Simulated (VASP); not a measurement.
# MnSb with r2SCAN + rVV10: from relaxation to properties, part 7 of 13

Aim: relax MnSb, then compute properties on the relaxed cell. The start is a cell from a database of measured crystal structures.

VASP 6.6.1, plane waves and PAW; the level of theory is named at each step.

Still holding for the runs below: The magnetic order is the lowest of the few collinear ones that converged above; longer or canted patterns were not tried. The k-mesh is coarse for a metal.

So far, moment of the cell, from the last line of the log (μB): step 2 (magnetic start: ferromagnetic) 7.32; step 8 (relaxing cell and atoms (r2SCAN + rVV10)) 7.51.

The database entry behind the starting cell differs from later determinations by our own check (a about 0.5 % long), so it need not match the best structure at ambient conditions.

## 9. Single point with fields (r2SCAN + rVV10)

Level of this step: r2SCAN with rVV10, spin-polarised from a ferromagnetic start; plane waves and PAW (Mn_pv, Sb) (VASP).

The relaxed cell gets a fresh self-consistent run, on a basis set for its own volume, to fix the density and to check the remaining stress.

INCAR

```
SYSTEM = MnSb
PREC = Accurate
ENCUT = 400
EDIFF = 1E-06
NELM = 100
ISMEAR = 0
SIGMA = 0.05
LREAL = .FALSE.
ALGO = Normal
METAGGA = R2SCAN
LUSE_VDW = .TRUE.
IVDW_NL = 2
BPARAM = 11.95
CPARAM = 0.0093
LASPH = .TRUE.
NBANDS = 31
ISPIN = 2
MAGMOM = 3.8 3.8 -0.19 -0.19
LMAXMIX = 4
LORBIT = 11
LWAVE = .FALSE.
LCHARG = .TRUE.
ISIF = 2
LELF = .TRUE.
LVHAR = .TRUE.
```

POSCAR

```
MnSb
1.0
    4.1275446593      0.0000000000      0.0000000000
   -2.0637723296      3.5745585302      0.0000000000
    0.0000000000      0.0000000000      5.7966836512
Mn Sb
2 2
Direct
    0.0000000000      0.0000000000      0.0000000000
    0.0000000000      0.0000000000      0.5000000000
    0.3333333333      0.6666666667      0.2500000000
    0.6666666667      0.3333333333      0.7500000000
```

KPOINTS

```
Automatic mesh
0
Gamma
8 8 5
0 0 0
```

Potentials, in the order of the species: Mn_pv and Sb (PBE family, release 64).

Command:

```bash
$ mpirun -np 8 vasp_std
```

Output:

```text
[banner, memory and clock lines left out]
running    8 mpi-ranks, on    1 nodes
 distrk:  each k-point on    8 cores,    1 groups
 distr:  one band on    1 cores,    8 groups

 POSCAR found type information on POSCAR MnSb
 POSCAR found :  2 types and       4 ions
 [... a notice as in an earlier step ...]

 [... a notice as in an earlier step ...]

 [... a notice as in an earlier step ...]

 LDA part: xc-table for (None), standard interpolation
|                                                                             |
|           W    W    AA    RRRRR   N    N  II  N    N   GGGG   !!!           |
|           W    W   A  A   R    R  NN   N  II  NN   N  G    G  !!!           |
|           W    W  A    A  R    R  N N  N  II  N N  N  G       !!!           |
|           W WW W  AAAAAA  RRRRR   N  N N  II  N  N N  G  GGG   !            |
|           WW  WW  A    A  R   R   N   NN  II  N   NN  G    G                |
|           W    W  A    A  R    R  N    N  II  N    N   GGGG   !!!           |
|                                                                             |
|     The number of bands has been changed from the values supplied in        |
|     The orbitals not found in the WAVECAR file will be initialized with     |
|     random numbers, which is usually adequate. For correlated               |
|     calculations, however, you should redo the groundstate calculation.     |
|     I found NBANDS = 31. Now, NBANDS = 32.                                  |
|                                                                             |

 POSCAR, INCAR and KPOINTS ok, starting setup
 FFT: planning ... GRIDC
 FFT: planning ... GRID_SOFT
 FFT: planning ... GRID
 WAVECAR not read
 entering main loop
       N       E                     dE             d eps       ncg     rms          rms(c)
Total rVV10 correction in eV:      1.0035292    45.3024011
DAV:   1     0.236881060415E+03    0.23688E+03   -0.16797E+04  4312   0.953E+02
DAV:   2    -0.730873847959E+02   -0.30997E+03   -0.29610E+03  4128   0.308E+02
DAV:   3    -0.878648757925E+02   -0.14777E+02   -0.14578E+02  4568   0.781E+01
DAV:   4    -0.880955216011E+02   -0.23065E+00   -0.23050E+00  4192   0.988E+00
DAV:   5    -0.881017287594E+02   -0.62072E-02   -0.62071E-02  4568   0.169E+00    0.148E+01
Total rVV10 correction in eV:      0.9651356    45.3024040
DAV:   6    -0.823942356938E+02    0.57075E+01   -0.23987E+01  4216   0.507E+01    0.190E+01
Total rVV10 correction in eV:      0.9784089    45.3024047
DAV:   7    -0.807944626983E+02    0.15998E+01   -0.48999E+00  4264   0.244E+01    0.611E+00
Total rVV10 correction in eV:      0.9773693    45.3024044
DAV:   8    -0.809944122604E+02   -0.19995E+00   -0.33193E-01  4328   0.378E+00    0.371E+00
Total rVV10 correction in eV:      0.9762619    45.3024043
DAV:   9    -0.809855712515E+02    0.88410E-02   -0.13090E-01  4120   0.267E+00    0.167E+00
Total rVV10 correction in eV:      0.9764255    45.3024043
DAV:  10    -0.810143220239E+02   -0.28751E-01   -0.30184E-02  4208   0.139E+00    0.679E-01
Total rVV10 correction in eV:      0.9764543    45.3024043
DAV:  11    -0.810178469410E+02   -0.35249E-02   -0.73824E-03  4408   0.631E-01    0.140E-01
Total rVV10 correction in eV:      0.9765312    45.3024043
DAV:  12    -0.810182393795E+02   -0.39244E-03   -0.81741E-04  4128   0.170E-01    0.790E-02
Total rVV10 correction in eV:      0.9766269    45.3024043
DAV:  13    -0.810182930846E+02   -0.53705E-04   -0.97323E-05  4480   0.551E-02    0.329E-02
Total rVV10 correction in eV:      0.9766678    45.3024043
DAV:  14    -0.810183125914E+02   -0.19507E-04   -0.20497E-05  4144   0.263E-02    0.198E-02
Total rVV10 correction in eV:      0.9766915    45.3024043
DAV:  15    -0.810182990691E+02    0.13522E-04   -0.67565E-06  4360   0.173E-02    0.104E-02
Total rVV10 correction in eV:      0.9766995    45.3024043
DAV:  16    -0.810183058937E+02   -0.68246E-05   -0.72965E-07  2400   0.659E-03    0.708E-03
Total rVV10 correction in eV:      0.9767146    45.3024043
DAV:  17    -0.810183101010E+02   -0.42074E-05   -0.57829E-07  2168   0.437E-03    0.221E-03
Total rVV10 correction in eV:      0.9767169    45.3024043
DAV:  18    -0.810183117979E+02   -0.16969E-05   -0.80859E-08  2040   0.185E-03    0.535E-04
Total rVV10 correction in eV:      0.9767171    45.3024043
DAV:  19    -0.810183116581E+02    0.13988E-06   -0.11631E-08  2016   0.685E-04
Total rVV10 correction in eV:      0.9767162    45.3024043
Total rVV10 correction in eV:      0.9767168    45.3024043
   1 F= -.81018312E+02 E0= -.81017086E+02  d E =-.245190E-02  mag=     7.3192
```

Run time: 1.9 min. Hardware: 8 MPI ranks of Intel Xeon Platinum 8175M at 2.50GHz (Skylake/Cascade Lake), shared host; peak memory 1.4 GiB.

From OUTCAR (step 9):

```text
   k-points           NKPTS =     30   k-points in BZ     NKDIM =     30   number of bands    NBANDS=     32

   ENCUT  =  400.0 eV  29.40 Ry    5.42 a.u.   6.73  6.73  9.45*2*pi/ulx,y,z

   NELECT =      36.0000    total number of electrons

 E-fermi :   7.8999

 spin component 1
 k-point     1 :       0.0000    0.0000    0.0000
  band No.  band energies     occupation
    ...
     15       4.3103      1.00000
     16       4.3105      1.00000
     17       4.9965      1.00000
     18       4.9966      1.00000
     19       6.3469      1.00000
     20       8.2832      0.00000
     21       8.2833      0.00000
     22       9.8888      0.00000
     23       9.8888      0.00000
     24      10.5617      0.00000
    ...

 k-point     2 :       0.1250    0.0000    0.0000
  band No.  band energies     occupation
    ...
     17       4.9669      1.00000
     18       4.9954      1.00000
     19       6.3100      1.00000
     20       6.9698      1.00000
     21       7.6830      1.00000
     22       9.0575      0.00000
     23      10.2456      0.00000
     24      10.4529      0.00000
     25      12.1239      0.00000
     26      13.0517      0.00000
    ...

  Total       -0.3457007     -0.3457007     -0.6415526     -0.0000000      0.0000000      0.0000000
  in kB       -6.4761528     -6.4761528    -12.0184660     -0.0000000      0.0000000      0.0000000
  external PRESSURE =      -8.3235905 kB  Pullay stress =       0.0000000 kB

 POSITION                                       TOTAL-FORCE (eV/Angst)
 -----------------------------------------------------------------------------------
      0.00000      0.00000      0.00000         0.000000      0.000000      0.000000
      0.00000      0.00000      2.89834         0.000000      0.000000      0.000000
     -0.00000      2.38304      1.44917        -0.000000      0.000000      0.000000
      2.06377      1.19152      4.34751         0.000000     -0.000000      0.000000
 -----------------------------------------------------------------------------------
    total drift:                               -0.000000      0.000000     -0.000000

  FREE ENERGIE OF THE ION-ELECTRON SYSTEM (eV)
  ---------------------------------------------------
  free  energy   TOTEN  =       -81.0183116581 eV

  energy  without entropy=      -81.0158597592  energy(sigma->0) =      -81.01708571

 magnetization (x)
# of ion       s       p       d       tot
------------------------------------------
    1        0.044   0.033   3.722   3.799
    2        0.044   0.033   3.722   3.799
    3        0.014  -0.202   0.004  -0.184
    4        0.014  -0.202   0.004  -0.184
--------------------------------------------------
tot          0.115  -0.339   7.454   7.230

[... 3 parts as in an earlier step ...]

[... 17 further parts left out ...]
```

With spin, VASP writes an ELF for each channel.

This step gave:

| Property | Result |
| --- | --- |
| SCF cycles | 19 |
| bands | 32 |
| irreducible k-points | 30 |
| free energy (TOTEN) | -81.0183 eV |
| energy at zero smearing | -81.0171 eV |
| Fermi energy | 7.900 eV |
| pressure | -0.8324 GPa |
| moment of the cell, from the last line of the log | 7.319 μB |

Spin moment in the PAW sphere by atom:

```
atom  spin moment in the PAW sphere (μB)
 Mn1                                3.80
 Mn2                                3.80
 Sb3                               -0.18
 Sb4                               -0.18
```

Valence electrons inside each PAW sphere by angular momentum. Sphere charges, by row:

```
atom  s (e)  p (e)  d (e)  tot (e)
 Mn1  0.295  6.224  4.975    11.49
 Mn2  0.295  6.224  4.975    11.49
 Sb3  1.126  1.314   0.04     2.48
 Sb4  1.126  1.314   0.04     2.48
```

Spin density in the ac plane at fractional y = 0.000, with atoms of Mn within 0.2 Å of it.

Ten even steps from '0' (0.0 e/Å³) to '9' (5.6 e/Å³), each cell a mean:
```
74100000000025
21000000000002
00000000000000
00000000000000
00000000000000
00000000000000
00000000000000
32000000000012
85100000000026
96100000000037
53000000000013
10000000000000
00000000000000
00000000000000
00000000000000
00000000000000
10000000000001
63100000000014
96100000000037
```
Columns run along a (4.1 Å), rows up along c (5.8 Å). Atoms in or near the plane, at fractional coordinates: Mn at (0.00, 0.00), Mn at (0.00, 0.50).

ELF of up spins in the ac plane at fractional y = 0.000, with atoms of Mn within 0.2 Å of it. It is the smooth field of the valence electrons, not physical close to the nuclei.

Ten even steps from '0' (0.01) to '9' (0.66), each cell a mean:
```
02433444443341
34334566653343
33235788874323
22347899986432
33457999986433
22346899986422
33235788764333
34334556553343
02433444433331
01433333332330
23433455543343
43335677764334
22246899875322
33457999986433
23357899986433
32236788875322
44334677664334
13433444443342
01433333332430
```
Columns run along a (4.1 Å), rows up along c (5.8 Å). Atoms in or near the plane, at fractional coordinates: Mn at (0.00, 0.00), Mn at (0.00, 0.50).

Valence density in the ac plane at fractional y = 0.000, with atoms of Mn within 0.2 Å of it. It is the smooth field of the valence electrons, not physical close to the nuclei.

Values in e/Å³, 19 rows by 14 columns, each cell a mean:
```
13  8  2  0  0  0  0  0  0  0  0  1  4 10
 5  3  1  0  0  0  0  0  0  0  0  0  2  4
 1  0  0  0  0  0  0  0  0  0  0  0  0  1
 0  0  0  0  0  0  0  0  0  0  0  0  0  0
 0  0  0  0  0  0  0  0  0  0  0  0  0  0
 0  0  0  0  0  0  0  0  0  0  0  0  0  0
 1  1  0  0  0  0  0  0  0  0  0  0  0  1
 6  4  1  0  0  0  0  0  0  0  0  0  2  5
14  9  2  0  0  0  0  0  0  0  0  1  5 11
15 11  3  1  0  0  0  0  0  0  0  1  5 12
 9  6  1  0  0  0  0  0  0  0  0  0  3  7
 2  1  0  0  0  0  0  0  0  0  0  0  1  2
 0  0  0  0  0  0  0  0  0  0  0  0  0  0
 0  0  0  0  0  0  0  0  0  0  0  0  0  0
 0  0  0  0  0  0  0  0  0  0  0  0  0  0
 0  0  0  0  0  0  0  0  0  0  0  0  0  0
 3  2  0  0  0  0  0  0  0  0  0  0  1  2
11  7  2  0  0  0  0  0  0  0  0  1  3  8
16 11  3  1  0  0  0  0  0  0  0  1  6 13
```
Columns run along a (4.1 Å), rows up along c (5.8 Å). Atoms in or near the plane, at fractional coordinates: Mn at (0.00, 0.00), Mn at (0.00, 0.50).

In this run the pressure is -0.83 GPa, with stress components up to 1.20 GPa and forces up to 0.000 eV/Å, which can come from another mesh, basis or smearing than the relaxation's or from a relaxation that stopped early.

(Part 7 of 13 ends here.)

[Lines on the potential files, build, host, timing and source positions are cut from VASP's logs without a mark.]

[Logs are printed without paths, hosts, clocks, repeated set-up lines and the standing remarks that a program may print on its own settings, such as how far it seeks lower states.]

[Hosts, paths, dates, database ids (printed as entryN), source tags and the programs' standing remarks are cut or masked in the printed files.]

[A measured line is paired with the nearest computed mode of its activity, which favours agreement.]

[In band tables of VASP the shares of atoms and orbitals are scaled to a sum of 1 inside the atoms' spheres.]
